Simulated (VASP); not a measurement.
# K3Li (Pm-3m) in VASP: a series of runs

Runs on K3Li. Level: r2SCAN. Tasks: single point.

Program: VASP 6.6.1. These are calculated values, not measurements. Logs are shortened: lines on timing, memory, paths and dates and some standing lists are left out, and cuts for length are marked.

## (1) The crystal as given

Symmetry: Pm-3m, No. 221, cubic system. The conventional cell has a = 6.185 Å, b = 6.185 Å, c = 6.185 Å, α = 90.00°, β = 90.00°, γ = 90.00°. K (site symmetry 4/mmm) has 8 K at 4.37 Å and 4 Li at 4.37 Å as nearest neighbours. Around Li (site symmetry m-3m) lie 12 K at 4.37 Å.

The cell comes from a database or a generator and needn't be the stable form of this composition.

## (2) Single point, r2SCAN

File POSCAR:

```
K3Li
1.0
    6.1851970000      0.0000000000      0.0000000000
    0.0000000000      6.1851970000      0.0000000000
    0.0000000000      0.0000000000      6.1851970000
K Li
3 1
Direct
    0.0000000000      0.5000000000      0.5000000000
    0.5000000000      0.0000000000      0.5000000000
    0.5000000000      0.5000000000      0.0000000000
    0.0000000000      0.0000000000      0.0000000000
```

File INCAR.step1:

```
PREC = Accurate
ENCUT = 520
ISMEAR = 0
SIGMA = 0.1
LREAL = F
LASPH = T
NELM = 80
NBANDS = 23
GGA = PE
ALGO = Normal
EDIFF = 1E-4
LWAVE = T
LCHARG = F
```

File INCAR.step2:

```
PREC = Accurate
ENCUT = 520
EDIFF = 1E-7
ISMEAR = 0
SIGMA = 0.1
LREAL = F
LASPH = T
NELM = 80
ALGO = Normal
ISIF = 2
LWAVE = F
LCHARG = T
METAGGA = R2SCAN
LMIXTAU = T
LELF = T
LVHAR = T
NBANDS = 23
ISTART = 1
```

File KPOINTS:

```
Automatic mesh
0
Gamma
  1 1 1
```

Potentials or basis: VASP PAW PBE potentials, release 64 (K_sv, Li_sv).

Command:

```console
cat potpaw_PBE.64/K_sv/POTCAR potpaw_PBE.64/Li_sv/POTCAR > POTCAR
cp INCAR.step1 INCAR
mpirun -np 1 vasp_gam > vasp.out
cp INCAR.step2 INCAR
mpirun -np 1 vasp_gam > vasp.out
```

OUTCAR:

```text
PREC = Accurate
   ENCUT = 520
   EDIFF = 1E-7
   ISMEAR = 0
   LREAL = F
   LASPH = T
   NELM = 80
   ISIF = 2
   METAGGA = R2SCAN
   ISTART = 1

 ion  position               nearest neighbor table
   1  0.000  0.500  0.500-
   2  0.500  0.000  0.500-
   3  0.500  0.500  0.000-
   4  0.000  0.000  0.000-

  LATTYP: Found a simple cubic cell.
 ALAT       =     6.1851970000

  Lattice vectors:

 A1 = (   6.1851970000,   0.0000000000,   0.0000000000)
 A2 = (   0.0000000000,   6.1851970000,   0.0000000000)
 A3 = (   0.0000000000,   0.0000000000,   6.1851970000)

Analysis of symmetry for initial positions (statically):
=====================================================================
 Subroutine PRICEL returns:
 Original cell was already a primitive cell.

 Routine SETGRP: Setting up the symmetry group for a
 simple cubic supercell.

 Subroutine GETGRP returns: Found 48 space group operations
 (whereof 48 operations were pure point group operations)
 out of a pool of 48 trial point group operations.

The static configuration has the point symmetry O_h .

Analysis of symmetry for dynamics (positions and initial velocities):
=====================================================================
 Subroutine PRICEL returns:
 Original cell was already a primitive cell.

 Routine SETGRP: Setting up the symmetry group for a
 simple cubic supercell.

 Subroutine GETGRP returns: Found 48 space group operations
 (whereof 48 operations were pure point group operations)
 out of a pool of 48 trial point group operations.

The dynamic configuration has the point symmetry O_h .

 Subroutine INISYM returns: Found 48 space group operations
 (whereof 48 operations are pure point group operations),
 and found     1 'primitive' translations

----------------------------------------------------------------------------------------

                                     Primitive cell

  volume of cell :     236.6250

  direct lattice vectors                    reciprocal lattice vectors
[... 59 lines left out ...]
   ISTART =      1    job   : 0-new  1-cont  2-samecut
   ICHARG =      0    charge: 1-file 2-atom 10-const
   ISPIN  =      1    spin polarized calculation?
   LNONCOLLINEAR =      F non collinear calculations
   LSORBIT =      F    spin-orbit coupling
   LASPH  =      T    aspherical Exc in radial PAW
   ENCUT  =  520.0 eV  38.22 Ry    6.18 a.u.  11.50 11.50 11.50*2*pi/ulx,y,z
   NELM   =     80;   NELMIN=  2; NELMDL=  0     # of ELM steps
   EDIFF  = 0.1E-06   stopping-criterion for ELM
   LREAL  =      F    real-space projection
   EDIFFG = 0.1E-05   stopping-criterion for IOM
   NSW    =      0    number of steps for IOM
   IBRION =     -1    ionic relax: 0-MD 1-quasi-New 2-CG
   NFREE  =      0    steps in history (QN), initial steepest desc. (CG)
   ISIF   =      2    stress and relaxation
   ISYM   =      2    0-nonsym 1-usesym 2-fastsym
   POTIM  = 0.5000    time-step for ionic-motion
   TEBEG  =    0.0;   TEEND  =   0.0 temperature during run
   PSTRESS=    0.0 pullay stress
   NELECT =      30.0000    total number of electrons
   NUPDOWN=      -1.0000    fix difference up-down
   EMIN   =  10.00;   EMAX   =-10.00  energy-range for DOS
   EFERMI =   0.00;   METHOD = LEGACY
   ISMEAR =     0;   SIGMA  =   0.10  broadening in eV -4-tet -1-fermi 0-gaus
   EFERMI_NEDOS =   21; number of points for ismear=-14 and -15
   IALGO  =     38    algorithm
   IMIX   =      4    mixing-type and parameters
     AMIX     =   0.40;   BMIX     =  1.00
     AMIX_MAG =   1.60;   BMIX_MAG =  1.00
  volume/ion in A,a.u.               =      59.16       399.21
  Fermi-wavevector in a.u.,A,eV,Ry     =   0.822423  1.554153  9.202694  0.676379
  Thomas-Fermi vector in A             =   1.933755
   LORBIT       =      0    0 simple, 1 ext, 2 COOP (PROOUT), +10 PAW based schemes
   METAGGA = R2SCAN    functional components
   LHFCALC =     F    Hartree Fock is set to
   AEXX    =    0.0000 exact exchange contribution
   IVDW    =     0    specifies the selected vdW correction
   LEPSILON=     F    determine dielectric tensor
   LRPA    =     F    only Hartree local field effects (RPA)
 non-spin polarized calculation
 Gauss-broadening in eV      SIGMA  =   0.10
  energy-cutoff  :      520.00
  volume of cell :      236.62
 maximum number of plane-waves:      3202
 NGX is ok and might be reduce to    48
   NGX = 23   NGY = 23   NGZ = 23

 number of electron      30.0000006 magnetization

 Free energy of the ion-electron system (eV)
  ---------------------------------------------------
  ext. energy  EPLUGINS =         0.00000000
  ---------------------------------------------------
  free energy    TOTEN  =       -19.44793726 eV

  energy without entropy =      -19.39486247  energy(sigma->0) =      -19.42139987

 E-fermi :   1.2191     XC(G=0):  -5.9488

 val. band max:        1.1254337987   @ k =   0.0000   0.0000   0.0000
 cond. band min:       1.3511198434   @ k =   0.0000   0.0000   0.0000
 fundamental gap:      0.2256860447
 Fermi energy:         1.2190619845

 k-point     1 :       0.0000    0.0000    0.0000
  band No.  band energies     occupation
      1     -49.6877      2.00000
      2     -33.2859      2.00000
      3     -33.2761      2.00000
      4     -33.2761      2.00000
      5     -16.0871      2.00000
      6     -16.0871      2.00000
[... 15 lines left out ...]
     22       3.3887      0.00000
     23       3.3887      0.00000

------------------------ aborting loop because EDIFF is reached ----------------------------------------

  FORCE on cell =-STRESS in cart. coord.  units (eV):
  Direction    XX          YY          ZZ          XY          YZ          ZX
  --------------------------------------------------------------------------------------
  -------------------------------------------------------------------------------------
  Total       -0.8096138     -0.8096138     -0.8096138      0.0000000      0.0000000     -0.0000000
  in kB       -5.4818593     -5.4818593     -5.4818593      0.0000000      0.0000000     -0.0000000
  external PRESSURE =      -5.4818593 kB  Pullay stress =       0.0000000 kB

 VOLUME and BASIS-vectors are now :
 -----------------------------------------------------------------------------
  energy-cutoff  :      520.00
  volume of cell :      236.62
      direct lattice vectors                 reciprocal lattice vectors
     6.185197000  0.000000000  0.000000000     0.161676338  0.000000000  0.000000000
     0.000000000  6.185197000  0.000000000     0.000000000  0.161676338  0.000000000
     0.000000000  0.000000000  6.185197000     0.000000000  0.000000000  0.161676338

 POSITION                                       TOTAL-FORCE (eV/Angst)
 -----------------------------------------------------------------------------------
      0.00000      3.09260      3.09260         0.000000      0.000000      0.000000
      3.09260      0.00000      3.09260         0.000000      0.000000      0.000000
      3.09260      3.09260      0.00000         0.000000      0.000000      0.000000
      0.00000      0.00000      0.00000         0.000000      0.000000      0.000000
 -----------------------------------------------------------------------------------
    total drift:                                0.000000     -0.000000     -0.000000

  FREE ENERGIE OF THE ION-ELECTRON SYSTEM (eV)
  ---------------------------------------------------
  free  energy   TOTEN  =       -19.4479372594 eV

  energy  without entropy=      -19.3948624727  energy(sigma->0) =      -19.42139987
```

It took 96 s on 1 thread of Intel Xeon Platinum 8259CL at 2.50GHz (Skylake/Cascade Lake), shared host; peak memory 0.34 GiB.

What came out:

```
Free energy            : -19.4479 eV
Band gap on the k mesh : 0.23 eV, direct
```

Levels at points of the mesh, in eV from the valence-band top:
| k point | band 12 | band 13 | band 14 | band 15 | band 16 | band 17 | band 18 | band 19 |
| --- | --- | --- | --- | --- | --- | --- | --- | --- |
| (0.00, 0.00, 0.00) | -16.96 | -16.96 | -3.58 | 0.00 | 0.23 | 0.23 | 0.23 | 0.42 |

Caveat: the k mesh is coarse (spacing up to 1.02 Å⁻¹), so the values aren't converged; the cutoff is under 1.25 times the usual one of these potentials, so pressure, stress and relaxed cells hold a basis-set (Pulay) error; the PAW data sets were made with another functional, which shifts forces and pressure a little; an odd mesh through Γ misses points on the zone boundary, where band edges often lie.

## (3) Single point, r2SCAN

POSCAR is that of step 2.

File INCAR.step1:

```
SYSTEM = K3Li
ALGO = Normal ; EDIFF = 1E-4
ENCUT = 520 ; GGA = PE
ISMEAR = 0 ; LASPH = .True.
LCHARG = .False. ; LREAL = .False.
LWAVE = .True. ; NBANDS = 23
NELM = 100 ; PREC = Accurate
SIGMA = 0.1
```

File INCAR.step2:

```
SYSTEM = K3Li
ALGO = Normal ; EDIFF = 1E-6
ENCUT = 520 ; ISIF = 2
ISMEAR = 0 ; ISTART = 1
LASPH = .True. ; LCHARG = .False.
LMIXTAU = .True. ; LREAL = .False.
LWAVE = .False. ; METAGGA = R2SCAN
NBANDS = 23 ; NELM = 100
PREC = Accurate ; SIGMA = 0.1
```

File KPOINTS:

```
k-points
0
Gamma
  2 2 2
  0 0 0
```

Potentials or basis: VASP PAW PBE potentials, release 64 (K_sv, Li_sv).

Command:

```console
cat potpaw_PBE.64/K_sv/POTCAR potpaw_PBE.64/Li_sv/POTCAR > POTCAR
cp INCAR.step1 INCAR
mpirun -np 1 vasp_std > vasp.out
cp INCAR.step2 INCAR
mpirun -np 1 vasp_std > vasp.out
```

Wall time 2.2 min (1 thread of Intel Xeon Platinum 8259CL at 2.50GHz (Skylake/Cascade Lake), shared host); peak memory 0.36 GiB.

It converged, with:

| Item | Value |
| --- | --- |
| Free energy | -19.9486 eV |
| Band gap on the k mesh | none (metal or under the smearing width) |

Levels at points of the mesh, in eV from the Fermi level:
```tsv
k point	band 10	band 11	band 12	band 13	band 14	band 15	band 16	band 17	band 18	band 19
(0.00, 0.00, 0.00)	-15.97	-15.97	-15.97	-15.97	-2.21	0.87	1.76	1.76	1.76	1.95
(0.50, 0.00, 0.00)	-15.98	-15.97	-15.97	-15.97	-1.13	-1.10	1.56	1.91	1.91	2.60
(0.50, 0.50, 0.00)	-15.98	-15.98	-15.98	-15.94	-0.29	-0.08	-0.08	0.05	2.16	2.94
(0.50, 0.50, 0.50)	-16.02	-15.94	-15.94	-15.94	0.22	0.76	0.76	0.76	0.88	1.17
```

Caveat: the k mesh is coarse (spacing up to 0.51 Å⁻¹), so the values aren't converged; the cutoff is under 1.25 times the usual one of these potentials, so pressure, stress and relaxed cells hold a basis-set (Pulay) error; the PAW data sets were made with another functional, which shifts forces and pressure a little.

## (4) Single point, r2SCAN

POSCAR is that of step 3.

File INCAR.step1:

```
PREC     = Accurate       # precision mode
ENCUT    = 520            # plane-wave cutoff, eV
ISMEAR   = 0              # smearing method
SIGMA    = 0.1            # smearing width, eV
LREAL    = F              # projectors in reciprocal space
LASPH    = T              # aspherical terms in the spheres
NELM     = 100            # most SCF steps
NBANDS   = 23             # bands
GGA      = PE             # functional
ALGO     = Normal         # electronic algorithm
EDIFF    = 1E-4           # SCF threshold, eV
LWAVE    = T              # write WAVECAR
LCHARG   = F              # write CHGCAR
```

File INCAR.step2:

```
PREC     = Accurate       # precision mode
ENCUT    = 520            # plane-wave cutoff, eV
EDIFF    = 1E-6           # SCF threshold, eV
ISMEAR   = 0              # smearing method
SIGMA    = 0.1            # smearing width, eV
LREAL    = F              # projectors in reciprocal space
LASPH    = T              # aspherical terms in the spheres
NELM     = 100            # most SCF steps
ALGO     = Normal         # electronic algorithm
ISIF     = 2              # what is computed and relaxed
LWAVE    = F              # write WAVECAR
LCHARG   = T              # write CHGCAR
METAGGA  = R2SCAN         # meta-GGA
LMIXTAU  = T            
LELF     = T              # ELF
LVHAR    = T            
NBANDS   = 23             # bands
ISTART   = 1
```

File KPOINTS:

```
Automatic mesh
0
Gamma
  4 4 4
```

Command:

```console
cat potpaw_PBE.64/K_sv/POTCAR potpaw_PBE.64/Li_sv/POTCAR > POTCAR
cp INCAR.step1 INCAR
mpirun -np 1 vasp_std > vasp.out
cp INCAR.step2 INCAR
mpirun -np 1 vasp_std > vasp.out
```

Run time: 3.7 min. Hardware: 1 thread of Intel Xeon Platinum 8259CL at 2.50GHz (Skylake/Cascade Lake), shared host; peak memory 0.38 GiB.

It converged, with:

```
Free energy            : -19.9440 eV
Band gap on the k mesh : none (metal or under the smearing width)
```

Levels at points of the mesh, in eV from the Fermi level:
| k point | band 13 | band 14 | band 15 | band 16 | band 17 | band 18 |
| --- | --- | --- | --- | --- | --- | --- |
| (0.00, 0.00, 0.00) | -16.23 | -2.53 | 0.63 | 1.43 | 1.43 | 1.43 |
| (0.50, 0.00, 0.00) | -16.23 | -1.48 | -1.37 | 1.30 | 1.57 | 1.57 |
| (0.50, 0.50, 0.00) | -16.21 | -0.66 | -0.41 | -0.41 | -0.17 | 1.80 |
| (0.50, 0.50, 0.50) | -16.21 | -0.16 | 0.41 | 0.41 | 0.41 | 0.68 |

Caveat: the cutoff is under 1.25 times the usual one of these potentials, so pressure, stress and relaxed cells hold a basis-set (Pulay) error; the PAW data sets were made with another functional, which shifts forces and pressure a little.

## (5) The runs side by side

```tsv
k mesh	mesh quality	gap on the mesh (eV)
1 × 1 × 1	coarse	0.23
2 × 2 × 2	coarse	none
4 × 4 × 4	not flagged	none
```

Alike in all rows: task single point; level r2SCAN; potentials or basis VASP PAW PBE potentials, release 64 (K_sv, Li_sv); no spin polarisation; cell as given; cutoff (eV) 520; smearing gaussian 0.1 eV.

Caveats: some runs use coarse meshes; the cutoff is under 1.25 times the usual one of these potentials, so pressure, stress and relaxed cells hold a basis-set (Pulay) error; the PAW data sets were made with another functional, which shifts forces and pressure a little; an odd mesh through Γ misses points on the zone boundary, where band edges often lie (some runs).

Total energies depend on the potentials used, so only differences within one code and one set of settings carry meaning.
